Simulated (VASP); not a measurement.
# TiPd in VASP: further runs

TiPd is run at these levels: PBEsol+D4; tasks: single point.

Everything below comes from runs of VASP 6.6.1. Logs are shortened: lines on timing, memory, paths and dates and some standing lists are left out, and cuts for length are marked.

## (1) The cell of the first run

The structure is cubic, space group Pm-3m (No. 221). Conventional cell: a = 3.180 Å, b = 3.180 Å, c = 3.180 Å, α = 90.00°, β = 90.00°, γ = 90.00°. Within 3.6 Å of Ti (site symmetry m-3m) lie 8 Pd at 2.75 Å and 6 Ti at 3.18 Å. Pd (site symmetry m-3m) has 8 Ti at 2.75 Å and 6 Pd at 3.18 Å within 3.6 Å.

## (2) Single point, PBEsol+D4

Input file INCAR:

```
  PREC = Accurate
  ENCUT = 520
  EDIFF = 1E-7
  ISMEAR = -1
  SIGMA = 0.15
  LREAL = F
  LASPH = T
  NELM = 80
  ALGO = Normal
  ISIF = 2
  LWAVE = F
  LCHARG = F
  GGA = PS
  IVDW = 13
  NBANDS = 18
```

Input file KPOINTS:

```
regular mesh
0
Gamma
  8 8 8
```

Input file POSCAR:

```
TiPd
1.0
    3.1800000000      0.0000000000      0.0000000000
    0.0000000000      3.1800000000      0.0000000000
    0.0000000000      0.0000000000      3.1800000000
Ti Pd
1 1
Direct
    0.5000000000      0.5000000000      0.5000000000
    0.0000000000      0.0000000000      0.0000000000
```

Potentials or basis: VASP PAW PBE potentials, release 64 (Ti_sv, Pd).

Run with:

```console
$ cat potpaw_PBE.64/Ti_sv/POTCAR potpaw_PBE.64/Pd/POTCAR > POTCAR
$ mpirun -np 1 vasp_std > vasp.out
```

OUTCAR:

```text
PREC = Accurate
   ENCUT = 520
   EDIFF = 1E-7
   ISMEAR = -1
   LREAL = F
   LASPH = T
   NELM = 80
   ISIF = 2
   GGA = PS
   IVDW = 13

 ion  position               nearest neighbor table
   1  0.500  0.500  0.500-   2 2.75   2 2.75   2 2.75   2 2.75   2 2.75   2 2.75   2 2.75   2 2.75

   2  0.000  0.000  0.000-   1 2.75   1 2.75   1 2.75   1 2.75   1 2.75   1 2.75   1 2.75   1 2.75

  LATTYP: Found a simple cubic cell.
 ALAT       =     3.1800000000

  Lattice vectors:

 A1 = (   3.1800000000,   0.0000000000,   0.0000000000)
 A2 = (   0.0000000000,   3.1800000000,   0.0000000000)
 A3 = (   0.0000000000,   0.0000000000,   3.1800000000)

Analysis of symmetry for initial positions (statically):
=====================================================================
 Subroutine PRICEL returns:
 Original cell was already a primitive cell.

 Routine SETGRP: Setting up the symmetry group for a
 simple cubic supercell.

 Subroutine GETGRP returns: Found 48 space group operations
 (whereof 48 operations were pure point group operations)
 out of a pool of 48 trial point group operations.

The static configuration has the point symmetry O_h .

Analysis of symmetry for dynamics (positions and initial velocities):
=====================================================================
 Subroutine PRICEL returns:
 Original cell was already a primitive cell.

 Routine SETGRP: Setting up the symmetry group for a
 simple cubic supercell.

 Subroutine GETGRP returns: Found 48 space group operations
 (whereof 48 operations were pure point group operations)
 out of a pool of 48 trial point group operations.

The dynamic configuration has the point symmetry O_h .

 Subroutine INISYM returns: Found 48 space group operations
 (whereof 48 operations are pure point group operations),
 and found     1 'primitive' translations

----------------------------------------------------------------------------------------

                                     Primitive cell

  volume of cell :      32.1574

  direct lattice vectors                    reciprocal lattice vectors
     3.180000000  0.000000000  0.000000000     0.314465409  0.000000000  0.000000000
     0.000000000  3.180000000  0.000000000     0.000000000  0.314465409  0.000000000
     0.000000000  0.000000000  3.180000000     0.000000000  0.000000000  0.314465409

  length of vectors
     3.180000000  3.180000000  3.180000000     0.314465409  0.314465409  0.314465409

  position of ions in fractional coordinates (direct lattice)
     0.500000000  0.500000000  0.500000000
     0.000000000  0.000000000  0.000000000

  ion indices of the primitive-cell ions
   primitive index   ion index
                 1           1
                 2           2

----------------------------------------------------------------------------------------

 KPOINTS: regular mesh

Automatic generation of k-mesh.
 Grid dimensions read from file:
 generate k-points for:    8    8    8

 Generating k-lattice:

  Cartesian coordinates                     Fractional coordinates (reciprocal lattice)
     0.039308176  0.000000000  0.000000000     0.125000000  0.000000000  0.000000000
     0.000000000  0.039308176  0.000000000     0.000000000  0.125000000  0.000000000
     0.000000000  0.000000000  0.039308176     0.000000000  0.000000000  0.125000000

  Length of vectors
     0.039308176  0.039308176  0.039308176

  Shift w.r.t. Gamma in fractional coordinates (k-lattice)
     0.000000000  0.000000000  0.000000000

 Subroutine IBZKPT returns following result:
 ===========================================

 Found     35 irreducible k-points:

 Following reciprocal coordinates:
            Coordinates               Weight
  0.000000  0.000000  0.000000      1.000000
  0.125000  0.000000  0.000000      6.000000
  0.250000  0.000000  0.000000      6.000000
  0.375000  0.000000  0.000000      6.000000
  0.500000  0.000000  0.000000      3.000000
  0.125000  0.125000  0.000000     12.000000
[... 16 lines left out ...]
  0.375000  0.375000  0.125000     24.000000
  0.500000  0.375000  0.125000     24.000000
 [... further k-points ...]
   k-points           NKPTS =     35   k-points in BZ     NKDIM =     35   number of bands    NBANDS=     18
   number of dos      NEDOS =    301   number of ions     NIONS =      2
   total plane-waves  NPLWV =  13824
   dimension x,y,z NGX =    24 NGY =   24 NGZ =   24
   dimension x,y,z NGXF=    48 NGYF=   48 NGZF=   48
   ions per type =               1   1
   NGX,Y,Z   is equivalent  to a cutoff of  12.55, 12.55, 12.55 a.u.
   NGXF,Y,Z  is equivalent  to a cutoff of  25.09, 25.09, 25.09 a.u.
 SYSTEM =  unknown system
   PREC   = accura    normal or accurate (medium, high low for compatibility)
   ISTART =      0    job   : 0-new  1-cont  2-samecut
   ICHARG =      2    charge: 1-file 2-atom 10-const
   ISPIN  =      1    spin polarized calculation?
   LNONCOLLINEAR =      F non collinear calculations
   LSORBIT =      F    spin-orbit coupling
   LASPH  =      T    aspherical Exc in radial PAW
   ENCUT  =  520.0 eV  38.22 Ry    6.18 a.u.   5.91  5.91  5.91*2*pi/ulx,y,z
   NELM   =     80;   NELMIN=  2; NELMDL= -5     # of ELM steps
   EDIFF  = 0.1E-06   stopping-criterion for ELM
   LREAL  =      F    real-space projection
   EDIFFG = 0.1E-05   stopping-criterion for IOM
   NSW    =      0    number of steps for IOM
   IBRION =     -1    ionic relax: 0-MD 1-quasi-New 2-CG
   NFREE  =      0    steps in history (QN), initial steepest desc. (CG)
   ISIF   =      2    stress and relaxation
   ISYM   =      2    0-nonsym 1-usesym 2-fastsym
   POTIM  = 0.5000    time-step for ionic-motion
   TEBEG  =    0.0;   TEEND  =   0.0 temperature during run
   PSTRESS=    0.0 pullay stress
   NELECT =      22.0000    total number of electrons
   NUPDOWN=      -1.0000    fix difference up-down
   EMIN   =  10.00;   EMAX   =-10.00  energy-range for DOS
   EFERMI =   0.00;   METHOD = LEGACY
   ISMEAR =    -1;   SIGMA  =   0.15  broadening in eV -4-tet -1-fermi 0-gaus
   EFERMI_NEDOS =   21; number of points for ismear=-14 and -15
   IALGO  =     38    algorithm
   IMIX   =      4    mixing-type and parameters
     AMIX     =   0.40;   BMIX     =  1.00
     AMIX_MAG =   1.60;   BMIX_MAG =  1.00
  volume/ion in A,a.u.               =      16.08       108.50
  Fermi-wavevector in a.u.,A,eV,Ry     =   1.442520  2.725968 28.311885  2.080865
  Thomas-Fermi vector in A             =   2.561031
   LORBIT       =      0    0 simple, 1 ext, 2 COOP (PROOUT), +10 PAW based schemes
   GGA     = PS    functional components
   LHFCALC =     F    Hartree Fock is set to
   AEXX    =    0.0000 exact exchange contribution
   IVDW    =    13    specifies the selected vdW correction
   LEPSILON=     F    determine dielectric tensor
   LRPA    =     F    only Hartree local field effects (RPA)
 non-spin polarized calculation
  energy-cutoff  :      520.00
  volume of cell :       32.16
 maximum number of plane-waves:       912
 NGX is ok and might be reduce to    24
   NGX = 11   NGY = 11   NGZ = 11

 number of electron      21.9999991 magnetization

 Free energy of the ion-electron system (eV)
  ---------------------------------------------------
  ext. energy  EPLUGINS =         0.00000000
  ---------------------------------------------------
  free energy    TOTEN  =       -15.33514069 eV

  energy without entropy =      -15.10265921  energy(sigma->0) =      -15.21889995

 E-fermi :   9.4780     XC(G=0): -12.4445

 val. band max:        9.4506685578   @ k =   0.3750   0.2500   0.2500
 cond. band min:       9.5092565238   @ k =   0.2500   0.1250   0.0000
 fundamental gap:      0.0585879660
 Fermi energy:         9.4780360504

 k-point     1 :       0.0000    0.0000    0.0000
  band No.  band energies     occupation
      1     -47.7840      2.00000
      2     -24.0353      2.00000
      3     -24.0353      2.00000
      4     -24.0353      2.00000
      5       2.1675      2.00000
      6       4.3977      2.00000
[... 10 lines left out ...]
     17      17.4060      0.00000
     18      17.4060      0.00000

 k-point     2 :       0.1250    0.0000    0.0000
  band No.  band energies     occupation
      1     -47.7818      2.00000
      2     -24.0592      2.00000
      3     -24.0340      2.00000
      4     -24.0340      2.00000
      5       2.4469      2.00000
      6       4.5004      2.00000
[... 10 lines left out ...]
     17      18.1051      0.00000
     18      18.1051      0.00000

 k-point     3 :       0.2500    0.0000    0.0000
  band No.  band energies     occupation
      1     -47.7766      2.00000
      2     -24.1165      2.00000
      3     -24.0307      2.00000
      4     -24.0307      2.00000
      5       3.2187      2.00000
      6       4.7764      2.00000
[... 10 lines left out ...]
     17      19.8095      0.00000
     18      19.8095      0.00000

 k-point     4 :       0.3750    0.0000    0.0000
  band No.  band energies     occupation
      1     -47.7713      2.00000
      2     -24.1734      2.00000
      3     -24.0275      2.00000
      4     -24.0275      2.00000
      5       4.1888      2.00000
      6       5.1099      2.00000
[... 10 lines left out ...]
     17      22.0082      0.00000
     18      22.0082      0.00000

 k-point     5 :       0.5000    0.0000    0.0000
  band No.  band energies     occupation
      1     -47.7691      2.00000
      2     -24.1968      2.00000
      3     -24.0261      2.00000
      4     -24.0261      2.00000
      5       4.6483      2.00000
      6       5.2744      2.00000
[... 10 lines left out ...]
     17      23.9902      0.00000
     18      23.9902      0.00000

 k-point     6 :       0.1250    0.1250    0.0000
  band No.  band energies     occupation
      1     -47.7797      2.00000
      2     -24.0596      2.00000
      3     -24.0554      2.00000
      4     -24.0325      2.00000
      5       2.7138      2.00000
      6       4.6157      2.00000
[... 10 lines left out ...]
     17      17.1283      0.00000
     18      18.6740      0.00000

 k-point     7 :       0.2500    0.1250    0.0000
  band No.  band energies     occupation
      1     -47.7745      2.00000
      2     -24.1141      2.00000
      3     -24.0532      2.00000
      4     -24.0289      2.00000
      5       3.4372      2.00000
      6       4.8645      2.00000
[... 10 lines left out ...]
     17      18.3745      0.00000
     18      20.1678      0.00000

 k-point     8 :       0.3750    0.1250    0.0000
  band No.  band energies     occupation
      1     -47.7694      2.00000
      2     -24.1699      2.00000
      3     -24.0492      2.00000
      4     -24.0253      2.00000
      5       4.3126      2.00000
      6       5.1570      2.00000
[... 10 lines left out ...]
     17      20.0771      0.00000
     18      22.2148      0.00000
[... 229 lines left out ...]
     17      21.2523      0.00000
     18      21.7718      0.00000

 k-point    20 :       0.2500    0.2500    0.1250
  band No.  band energies     occupation
      1     -47.7677      2.00000
      2     -24.1089      2.00000
      3     -24.1022      2.00000
      4     -24.0468      2.00000
      5       4.2024      2.00000
      6       5.1422      2.00000
[... 10 lines left out ...]
     17      16.9983      0.00000
     18      19.4304      0.00000

 k-point    21 :       0.3750    0.2500    0.1250
  band No.  band energies     occupation
      1     -47.7629      2.00000
      2     -24.1592      2.00000
      3     -24.0994      2.00000
      4     -24.0422      2.00000
      5       4.6476      2.00000
      6       5.0948      2.00000
[... 10 lines left out ...]
     17      17.8863      0.00000
     18      20.6066      0.00000

 k-point    22 :       0.5000    0.2500    0.1250
  band No.  band energies     occupation
      1     -47.7609      2.00000
      2     -24.1812      2.00000
      3     -24.0971      2.00000
      4     -24.0402      2.00000
      5       4.8277      2.00000
      6       4.9875      2.00000
[... 10 lines left out ...]
     17      19.0084      0.00000
     18      19.9117      0.00000

 k-point    23 :       0.3750    0.3750    0.1250
  band No.  band energies     occupation
      1     -47.7583      2.00000
      2     -24.1531      2.00000
      3     -24.1498      2.00000
      4     -24.0372      2.00000
      5       4.5512      2.00000
      6       4.9051      2.00000
[... 10 lines left out ...]
     17      16.8826      0.00000
     18      19.3009      0.00000

 k-point    24 :       0.5000    0.3750    0.1250
  band No.  band energies     occupation
      1     -47.7564      2.00000
      2     -24.1729      2.00000
      3     -24.1483      2.00000
      4     -24.0351      2.00000
      5       4.4710      2.00000
      6       4.8475      2.00000
[... 10 lines left out ...]
     17      17.2395      0.00000
     18      18.0984      0.00000

 [... further k-points ...]

------------------------ aborting loop because EDIFF is reached ----------------------------------------

  DFT-D4 for vdW energy calculation

  Edisp (eV):   -0.37420

  FORCE on cell =-STRESS in cart. coord.  units (eV):
  Direction    XX          YY          ZZ          XY          YZ          ZX
  --------------------------------------------------------------------------------------
  -------------------------------------------------------------------------------------
  Total      -1.65401    -1.65401    -1.65401    -0.00000    -0.00000     0.00000
  in kB     -82.40764   -82.40764   -82.40764    -0.00000    -0.00000     0.00000
  external pressure =      -82.41 kB  Pullay stress =        0.00 kB

 VOLUME and BASIS-vectors are now :
 -----------------------------------------------------------------------------
  energy-cutoff  :      520.00
  volume of cell :       32.16
      direct lattice vectors                 reciprocal lattice vectors
     3.180000000  0.000000000  0.000000000     0.314465409  0.000000000  0.000000000
     0.000000000  3.180000000  0.000000000     0.000000000  0.314465409  0.000000000
     0.000000000  0.000000000  3.180000000     0.000000000  0.000000000  0.314465409

 POSITION                                       TOTAL-FORCE (eV/Angst)
 -----------------------------------------------------------------------------------
      1.59000      1.59000      1.59000         0.000000      0.000000      0.000000
      0.00000      0.00000      0.00000         0.000000      0.000000      0.000000
 -----------------------------------------------------------------------------------
    total drift:                                0.000000      0.000000     -0.000000

  FREE ENERGIE OF THE ION-ELECTRON SYSTEM (eV)
  ---------------------------------------------------
  free  energy   TOTEN  =       -15.7093444512 eV

  energy  without entropy=      -15.4768629716  energy(sigma->0) =      -15.59310371
```

Wall time 32 s (1 thread of AMD EPYC 7R13, shared host); peak memory 0.12 GiB.

Results:

| Quantity | Value |
| --- | --- |
| Free energy | -15.7093 eV |
| Pressure | -8.2 GPa |
| Band gap on the k mesh | zero (bands 11 and 12 overlap by 2.13 eV) |
| Dispersion energy per atom | -0.187 eV |

Caveat: the cell stands under tension; the PAW data sets were made with another functional, which shifts forces and pressure a little.

## (3) Single point, PBEsol+D4

Input file INCAR:

```
ALGO = Normal
EDIFF = 1E-7
ENCUT = 520
GGA = PS
ISIF = 2
ISMEAR = -1
IVDW = 13
LASPH = T
LCHARG = T
LELF = T
LREAL = F
LVHAR = T
LWAVE = F
NBANDS = 18
NELM = 100
PREC = Accurate
SIGMA = 0.15
```

Input file KPOINTS:

```
k-points
0
Gamma
  8 8 8
```

POSCAR: that of step 2 with these lines changed.

```diff
@@ -9,2 +9,2 @@
     0.5000000000      0.5000000000      0.5000000000
-    0.0000000000      0.0000000000      0.0000000000
+    0.0000000000     -0.0078616352      0.0000000000
```

Potentials or basis: VASP PAW PBE potentials, release 64 (Ti_sv, Pd).

Run with:

```console
$ cat potpaw_PBE.64/Ti_sv/POTCAR potpaw_PBE.64/Pd/POTCAR > POTCAR
$ mpirun -np 1 vasp_std > vasp.out
```

Wall time 56 s (1 thread of AMD EPYC 7R13, shared host); peak memory 0.14 GiB.

Results (log left out):

* Free energy: -15.7085 eV
* Pressure: -8.2 GPa
* Largest force: 0.067 eV/Å
* Band gap on the k mesh: zero (bands 11 and 12 overlap by 2.12 eV)
* Dispersion energy per atom: -0.187 eV

Forces in eV/Å, atoms in the order of the input:
```
Ti   0.000 -0.067  0.000
Pd   0.000  0.067  0.000
```

Levels at points of the mesh, in eV from the Fermi level:
```
           k point  band 9  band 10  band 11  band 12  band 13  band 14
(0.00, 0.00, 0.00)   -2.99    -2.99     0.48     0.48     2.16     2.16
(0.50, 0.00, 0.00)   -3.30    -2.61    -0.81    -0.56     0.41     0.41
(0.00, 0.50, 0.00)   -3.30    -2.61    -0.81    -0.56     0.41     0.41
(0.50, 0.50, 0.00)   -1.92    -0.71     0.47     0.47     0.91     2.19
(0.50, 0.00, 0.50)   -1.92    -0.71     0.47     0.47     0.90     2.19
(0.50, 0.50, 0.50)   -1.87    -1.65    -1.65    -1.65     2.36     2.36
```

Caveat: the cell stands under tension; the PAW data sets were made with another functional, which shifts forces and pressure a little.

## (4) Single point, PBEsol+D4

Input file INCAR:

```
  ALGO = Normal
  EDIFF = 1E-7
  ENCUT = 520
  GGA = PS
  ISIF = 2
  ISMEAR = -1
  IVDW = 13
  LASPH = True
  LCHARG = True
  LELF = True
  LREAL = False
  LVHAR = True
  LWAVE = False
  NBANDS = 18
  NELM = 80
  PREC = Accurate
  SIGMA = 0.15
```

KPOINTS is that of step 3.

POSCAR: that of step 3 with these lines changed.

```diff
@@ -9,2 +9,2 @@
     0.5000000000      0.5000000000      0.5000000000
-    0.0000000000     -0.0078616352      0.0000000000
+    0.0000000000      0.0078616352      0.0000000000
```

Run with:

```console
$ cat potpaw_PBE.64/Ti_sv/POTCAR potpaw_PBE.64/Pd/POTCAR > POTCAR
$ mpirun -np 1 vasp_std > vasp.out
```

Run time: 52 s. Hardware: 1 thread of AMD EPYC 7R13, shared host; peak memory 0.14 GiB.

Results (log left out):

```yaml
Free_energy: -15.7085 eV
Pressure: -8.2 GPa
Largest_force: 0.067 eV/Å
Band_gap_on_the_k_mesh: zero (bands 11 and 12 overlap by 2.12 eV)
Dispersion_energy_per_atom: -0.187 eV
```

Forces in eV/Å, atoms in the order of the input:
```
Ti   0.000  0.067  0.000
Pd   0.000 -0.067  0.000
```

Levels at points of the mesh, in eV from the Fermi level:
```csv
k point,band 9,band 10,band 11,band 12,band 13,band 14
"(0.00, 0.00, 0.00)",-2.99,-2.99,0.48,0.48,2.16,2.16
"(0.50, 0.00, 0.00)",-3.30,-2.61,-0.81,-0.56,0.41,0.41
"(0.00, 0.50, 0.00)",-3.30,-2.61,-0.81,-0.56,0.41,0.41
"(0.50, 0.50, 0.00)",-1.92,-0.71,0.47,0.47,0.91,2.19
"(0.50, 0.00, 0.50)",-1.92,-0.71,0.47,0.47,0.90,2.19
"(0.50, 0.50, 0.50)",-1.87,-1.65,-1.65,-1.65,2.36,2.36
```

Caveat: the cell stands under tension; the PAW data sets were made with another functional, which shifts forces and pressure a little.
